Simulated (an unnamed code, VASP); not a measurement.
**Al2O3 (amorphous Al2O3): VASP beside the unnamed code**

Aim: how closely do two programs agree when they are given the same cell, functional and k mesh? The cell is taken from a series of runs on this material, whose earlier steps may have relaxed, scaled, displaced or heated it; both programs get it as it stands.

Main program and level: unnamed code; plane waves, with VASP 6.6.1 beside it; PBE.

**1. Starting point**

The cell holds 155 atoms: 62 Al and 93 O. Its edges and angles: a = 12.259 Å, b = 12.259 Å, c = 12.259 Å, α = 90.0°, β = 90.0°, γ = 90.0°. As first built, before any earlier steps moved the atoms or strained the cell (in the runner's words): 155 atoms (62 Al, 93 O) placed at random at 2.85 g/cm^3, melted at 5000 K for 10 ps at fixed volume with the Morse and Coulomb pair potential with partial charges (Pedone, Malavasi, Menziani, Cormack and Segre, J. Phys. Chem. B 110, 11780 (2006)). Quenched from 5000 K to 300 K at 20 K/ps and fixed volume, held 5 ps, then minimised at fixed cell.

**2. VASP: single point, PBE**

With cell and atoms fixed, the geometry can't cause a difference; cores, projectors, grids and the points listed under the comparison can.

Lines of VASP's logs that name or quote its potential files are left out.

The input, INCAR:

```
SYSTEM = Al2O3
PREC = Accurate
ENCUT = 600
EDIFF = 1E-06
NELM = 120
ISMEAR = 0
SIGMA = 0.01
LREAL = Auto
ALGO = Normal
GGA = PE
NBANDS = 480
LORBIT = 11
LWAVE = .FALSE.
LCHARG = .FALSE.
ISIF = 2
LASPH = .TRUE.
GGA_COMPAT = .FALSE.
EFERMI = MIDGAP
```

The input, POSCAR:

```
Al2O3
1.0
   12.2588000000      0.0000000000      0.0000000000
    0.0000000000     12.2588000000      0.0000000000
    0.0000000000      0.0000000000     12.2588000000
Al O
62 93
Direct
    0.4647400000      0.5880700000      0.9152600000
    0.1050100000      0.7918000000      0.0214400000
    0.2686300000      0.7590500000      0.2373200000
    0.9256200000      0.0573500000      0.6671700000
    0.2984500000      0.6338300000      0.5096300000
    0.1772900000      0.0331600000      0.6624600000
    0.6336000000      0.3801400000      0.7114700000
    0.7086700000      0.6238200000      0.9038000000
    0.6164500000      0.6433700000      0.7089200000
    0.4493000000      0.0063200000      0.4542500000
    0.8322300000      0.2788900000      0.0094100000
    0.6248900000      0.1549900000      0.5724300000
    0.8181400000      0.4542100000      0.1708100000
    0.1789100000      0.2331300000      0.0072100000
    0.0177600000      0.8602400000      0.7950400000
    0.9214000000      0.7108100000      0.1958800000
    0.4794200000      0.2471900000      0.3797200000
    0.6861600000      0.2573800000      0.1941800000
    0.1846000000      0.3144200000      0.2553800000
    0.0813500000      0.1219000000      0.4175500000
    0.3108900000      0.4769000000      0.7150000000
    0.2708800000      0.3920900000      0.4760200000
    0.9761700000      0.0926700000      0.0569300000
    0.5012000000      0.8699900000      0.2860500000
    0.4750800000      0.8145800000      0.5654700000
    0.3281800000      0.8852400000      0.8526100000
    0.9550400000      0.2563600000      0.2552400000
    0.6030300000      0.3729200000      0.9682200000
    0.6639800000      0.7840000000      0.1105400000
    0.7939600000      0.8098300000      0.7645900000
[... 119 atom lines left out ...]
    0.3949200000      0.3156000000      0.4762800000
    0.5731100000      0.7487400000      0.6358600000
    0.8192200000      0.3044900000      0.2321300000
    0.4476200000      0.4860400000      0.2062500000
    0.5989100000      0.0762200000      0.6941400000
    0.9767600000      0.1865200000      0.6867700000
```

The input, KPOINTS:

```
Automatic mesh
0
Gamma
1 1 1
0 0 0
```

PAW data sets: Al and O (PBE family, release 64).

Started as:

```
> export OMP_NUM_THREADS=3
> mpirun -np 1 vasp_gam
```

Numbers of over 12 decimals in the logs are rounded to 6 here.

The program printed:

```text
[banner, memory and clock lines left out]
running    1 mpi-ranks, on    1 nodes
[...]
Offloading initialized ...    1 GPUs detected
[...]
LDA part: xc-table for (Slater+PW92), standard interpolation
 POSCAR, INCAR and KPOINTS ok, starting setup
[...]
entering main loop
       N       E                     dE             d eps       ncg     rms          rms(c)
DAV:   1     0.691337935332E+04    0.69134E+04   -0.46813E+05   976   0.170E+03
DAV:   2    -0.662818072964E+03   -0.75762E+04   -0.72987E+04  1184   0.379E+02
DAV:   3    -0.129419403249E+04   -0.63138E+03   -0.62688E+03  1136   0.114E+02
DAV:   4    -0.130752130021E+04   -0.13327E+02   -0.13268E+02  1144   0.181E+01
[...]
DAV:  18    -0.113334490789E+04    0.50400E-05   -0.24776E-05  1080   0.972E-03    0.128E-02
DAV:  19    -0.113334490526E+04    0.26359E-05   -0.11616E-05  1088   0.810E-03    0.461E-03
DAV:  20    -0.113334490597E+04   -0.71009E-06   -0.75383E-06  1120   0.604E-03
   1 F= -.11333449E+04 E0= -.11333449E+04  d E =0.000000E+00
```

OUTCAR, selected parts (step 2):

```text
  FREE ENERGIE OF THE ION-ELECTRON SYSTEM (eV)
  ---------------------------------------------------
  free  energy   TOTEN  =     -1133.3449059653 eV

  energy  without entropy=    -1133.3449059653  energy(sigma->0) =    -1133.34490597
```

The run ends at a pressure of 5.84 GPa, with forces up to 1.8 eV/Å.

**3. The unnamed code: single point, PBE**

The unnamed code runs on its default PAW (the set named soft_2) files.

The same cell, functional and mesh now go to the unnamed code, which takes its cutoff from its data sets.

The input, input.yaml:

```yaml
crystal:
  lattice:
    - [12.2588, 0.0, 0.0]
    - [0.0, 12.2588, 0.0]
    - [0.0, 0.0, 12.2588]
  atoms:
    - { symbol: Al, position: [0.46474, 0.58807, 0.91526] }
    - { symbol: Al, position: [0.10501, 0.7918, 0.02144] }
    - { symbol: Al, position: [0.26863, 0.75905, 0.23732] }
    - { symbol: Al, position: [0.92562, 0.05735, 0.66717] }
    - { symbol: Al, position: [0.29845, 0.63383, 0.50963] }
    - { symbol: Al, position: [0.17729, 0.03316, 0.66246] }
    - { symbol: Al, position: [0.6336, 0.38014, 0.71147] }
    - { symbol: Al, position: [0.70867, 0.62382, 0.9038] }
    - { symbol: Al, position: [0.61645, 0.64337, 0.70892] }
    - { symbol: Al, position: [0.4493, 0.00632, 0.45425] }
    - { symbol: Al, position: [0.83223, 0.27889, 0.00941] }
    - { symbol: Al, position: [0.62489, 0.15499, 0.57243] }
    - { symbol: Al, position: [0.81814, 0.45421, 0.17081] }
    - { symbol: Al, position: [0.17891, 0.23313, 0.00721] }
    - { symbol: Al, position: [0.01776, 0.86024, 0.79504] }
    - { symbol: Al, position: [0.9214, 0.71081, 0.19588] }
    - { symbol: Al, position: [0.47942, 0.24719, 0.37972] }
    - { symbol: Al, position: [0.68616, 0.25738, 0.19418] }
    - { symbol: Al, position: [0.1846, 0.31442, 0.25538] }
    - { symbol: Al, position: [0.08135, 0.1219, 0.41755] }
    - { symbol: Al, position: [0.31089, 0.4769, 0.715] }
    - { symbol: Al, position: [0.27088, 0.39209, 0.47602] }
    - { symbol: Al, position: [0.97617, 0.09267, 0.05693] }
    - { symbol: Al, position: [0.5012, 0.86999, 0.28605] }
    - { symbol: Al, position: [0.47508, 0.81458, 0.56547] }
    - { symbol: Al, position: [0.32818, 0.88524, 0.85261] }
    - { symbol: Al, position: [0.95504, 0.25636, 0.25524] }
    - { symbol: Al, position: [0.60303, 0.37292, 0.96822] }
    - { symbol: Al, position: [0.66398, 0.784, 0.11054] }
    - { symbol: Al, position: [0.79396, 0.80983, 0.76459] }
[... 119 atom lines left out ...]
    - { symbol: O, position: [0.39492, 0.3156, 0.47628] }
    - { symbol: O, position: [0.57311, 0.74874, 0.63586] }
    - { symbol: O, position: [0.81922, 0.30449, 0.23213] }
    - { symbol: O, position: [0.44762, 0.48604, 0.20625] }
    - { symbol: O, position: [0.59891, 0.07622, 0.69414] }
    - { symbol: O, position: [0.97676, 0.18652, 0.68677] }
kpoints:
  mp_grid: { grid: [1, 1, 1] }
hamiltonian:
  xc: pbe
scf:
  occupations: { method: fixed }
output:
  forces: true
  stress: true
  populations: true
  dos:
    method: { smearing: { sigma: 0.1 } }
    de: 0.1
    projected: { site_lists: { Al: [Al], O: [O] } }
  eigenvalues: true
  write_density: true
  write_potential: true
  volumetric_format: npy
  elf: true
```

Started as:

```
> dft run input.yaml --threads 4 --pin off --max-ram 8192MiB --backend cpu --events-out ev --progress --plain --runs-dir out
```

The program printed:

```text
Engine: dft, x86_64-unknown-linux-gnu
Pseudopotentials: kind: paw
Pseudopotential: Al, paw, valence charge 3, recommended cutoff 420 eV (normal), Al.paw
Pseudopotential: O, paw, valence charge 6, recommended cutoff 420 eV (normal), O.paw
Functional definition: PBE
  parameter kappa = 0.804
  parameter beta = 0.066725
  exchange = pbe_x(kappa = kappa, mu = beta*pi^2/3)
  correlation = pbe_c(beta = beta)
Crystal: 155 atoms, lattice volume = 1842.230 Å³
Basis set: ecut = 420 eV, 36041 PW (Γ), exchange–correlation on 180×180×180 points (8 copies of the dense FFT grid, shifted against one another)
Bands: 527, of which v1, the nominal top of the filled ones, is band 372 counted from 1 (371 counted from 0)
Symmetry: 1 space group operations
Space group: P1 (ITA 1), of the structure as read, at distance tolerance 1.2e-4 Å
k-points: 1
Non-local potential: Al, projectors of the file, l = 0: 2, l = 1: 2, l = 2: 1
Non-local potential: O, projectors of the file, l = 0: 2, l = 1: 2, l = 2: 1
PAW form: soft (Blöchl's): semilocal exchange-correlation on the pseudo side does not see the compensation charge
PAW one-centre angular grid: Al, 110 points (default); XC on 64 Gauss nodes
PAW one-centre angular grid: O, 110 points (default); XC on 64 Gauss nodes
Initial density: superposition of atomic densities (neutral atoms: chi_scale 0, normalization atom), corrected by the library's trained network
Initial wavefunctions: pseudopotential atomic-orbital guess
Functional: x = pbe(κ = 0.804, μ = 0.219515), c = pbe(β = 0.066725)
SCF iter   1: F=—  HF=-86302.581790 eV  |F-HF|=—  |Δ(HF+E_count)|=         —  Δρ=2.37e-3  dr2=2.17e-1  ethr=1.77e-3  ⟨swp⟩=6.0  Hψ=1912  notcnv=0  defer=151
preconditioner: auto → Resta (q_TF=auto, 2.346 Å⁻¹)  ε∞=3.3  [insulator: Δε(μ)=3.004 eV  Ē_g=15.636 eV  n_scr=388 (ndim 8)  ℏωp=23.6 eV  f_vac=0.095  ε∞_Penn≈3.3  vacuum switching on, ρ_ref=1.8e-2 e/Å³]
SCF iter   2: F=—  HF=-86302.547503 eV  |F-HF|=—  |Δ(HF+E_count)|=   3.43e-2  Δρ=1.30e-3  dr2=4.89e-2  ethr=2.92e-5  ⟨swp⟩=3.0  Hψ=982  notcnv=0  defer=153
SCF iter   3: F=—  HF=-86302.549647 eV  |F-HF|=—  |Δ(HF+E_count)|=   2.14e-3  Δρ=5.92e-4  dr2=9.62e-3  ethr=6.57e-6  ⟨swp⟩=3.0  Hψ=685  notcnv=0  defer=153
SCF iter   4: F=—  HF=-86302.548533 eV  |F-HF|=—  |Δ(HF+E_count)|=   1.11e-3  Δρ=2.01e-4  dr2=6.38e-4  ethr=1.29e-6  ⟨swp⟩=3.0  Hψ=682  notcnv=0  defer=153
SCF iter   5: F=—  HF=-86302.548615 eV  |F-HF|=—  |Δ(HF+E_count)|=   8.23e-5  Δρ=1.18e-4  dr2=1.92e-4  ethr=8.58e-8  ⟨swp⟩=2.0  Hψ=701  notcnv=0  defer=153
SCF iter   6: F=—  HF=-86302.548576 eV  |F-HF|=—  |Δ(HF+E_count)|=   3.91e-5  Δρ=2.28e-5  dr2=6.79e-6  ethr=2.59e-8  ⟨swp⟩=2.0  Hψ=703  notcnv=0  defer=152
SCF iter   7: F=—  HF=-86302.552704 eV  |F-HF|=—  |Δ(HF+E_count)|=   4.13e-3  Δρ=9.63e-6  dr2=1.29e-6  ethr=9.13e-10  ⟨swp⟩=3.0  Hψ=1107  notcnv=0  defer=148
SCF iter   8: F=—  HF=-86302.552705 eV  |F-HF|=—  |Δ(HF+E_count)|=   4.66e-7  Δρ=4.94e-6  dr2=3.39e-7  ethr=1.73e-10  ⟨swp⟩=2.0  Hψ=748  notcnv=0  defer=148
SCF iter   9: F=-86302.552705 eV  HF=-86302.552705 eV  |F-HF|=1.00e-9  |Δ(HF+E_count)|=   2.17e-8  Δρ=1.08e-6  dr2=1.75e-8  ethr=1.34e-11  ⟨swp⟩=27.0  Hψ=5092  notcnv=0
SCF 1 converged in 9 iterations: F = -86302.552705 eV  dr2 = 1.75e-8
  greatest PAW one-centre occupation: 0.863 electrons in one spin orbital (limit 2), on the O atom at site 101 (counted from 0), in its partial waves of l = 0
[...]
-0.260843      -0.241217       4.466883
  P = ⅓ Tr σ = 6.0826 GPa (60.826 kbar)
--- Band table (eV) ---
  k-point 0: bands = [... 368 lower, 4.5219, 4.9363, 4.9505, 5.2046, 7.9213, 9.2956, 9.4381, 9.4842, ... 151 higher]
--- Löwdin populations: 155 sites ---
  site symbol       q [e]
     0     Al      1.6122
     1     Al      1.6158
     2     Al      1.6023
     3     Al      1.6249
     4     Al      1.6141
     5     Al      1.6622
     6     Al      1.6366
     7     Al      1.6194
     8     Al      1.6104
     9     Al      1.6257
    10     Al      1.5988
    11     Al      1.6020
    12     Al      1.5983
    13     Al      1.6386
    14     Al      1.6079
    15     Al      1.5802
    16     Al      1.5797
    17     Al      1.5960
    18     Al      1.6143
    19     Al      1.6108
    20     Al      1.5643
    21     Al      1.6125
    22     Al      1.6433
    23     Al      1.5757
[...]
147      O      6.8684
   148      O      6.8701
   149      O      6.8509
   150      O      6.8867
   151      O      6.8297
   152      O      6.8794
   153      O      6.8460
   154      O      6.8448
  spilling = 0.008513 (of n_electrons = 744.000000)
```

The job ended after 15 s (4 threads of AMD EPYC 9B45 (Zen 5), shared host; peak memory 2.8 GiB).

**4. Side by side**

Known differences besides the potentials themselves: fixed occupations in the unnamed code, narrow Gaussian smearing in VASP; the cutoff is 420 eV in the unnamed code and 600 eV in VASP (PREC = Accurate, projectors in real space). Total energies have different zeros and are not compared.

Both answers:

```
              quantity  unnamed  VASP  difference
        pressure (GPa)    6.08   5.84       +0.24
gap on the k mesh (eV)   2.717  2.705      +0.011
```

Forces on 10 of the 155 atoms, those with the largest forces and the largest differences (eV/Å; atoms numbered as in POSCAR):

```
atom         unnamed x, y, z            VASP x, y, z
 Al7     0.568, 0.667, 0.874     0.536, 0.643, 0.839
Al34    -0.271, 0.375, 0.248    -0.228, 0.371, 0.280
Al40     0.505, 0.256, 0.895     0.475, 0.230, 0.856
 O68    0.047, -1.078, 0.997    0.040, -1.114, 1.010
 O80  -0.910, -0.766, -0.549  -0.917, -0.806, -0.554
O106  -1.187, -0.976, -0.274  -1.211, -1.003, -0.272
O120   -1.472, 0.448, -0.429   -1.512, 0.475, -0.432
O127   0.466, -0.389, -1.628   0.459, -0.394, -1.673
O134     0.592, 1.086, 1.117     0.592, 1.105, 1.132
O135  -1.127, -0.279, -0.520  -1.146, -0.277, -0.520
```

The forces differ by 13 meV/Å r.m.s., which is 3.0 % of the r.m.s. force of 0.434 eV/Å (both taken over all components). A gap on the mesh is an upper bound, since the band edges may lie between its points.

**5. Summary of results**

```json
{
 "r.m.s. force difference (single point, PBE)": "3.0 % of the r.m.s. force"
}
```

**Reading.** The r.m.s. force difference is 3.0 % of the r.m.s. force (single point, PBE), at about the 3 % picked in this series as the mark of a large difference. How closely two codes agree says nothing of how well the functional describes the real material.

[Lines on the potential files, build, host, timing and source positions are cut from VASP's logs without a mark.]

[Logs are printed without paths, hosts, clocks, repeated set-up lines and the standing remarks that a program may print on its own settings, such as how far it seeks lower states.]

[Hosts, paths, dates, database ids (printed as entryN), source tags and the programs' standing remarks are cut or masked in the printed files.]

[VASP runs that did not converge can be left out without a line of their own.]
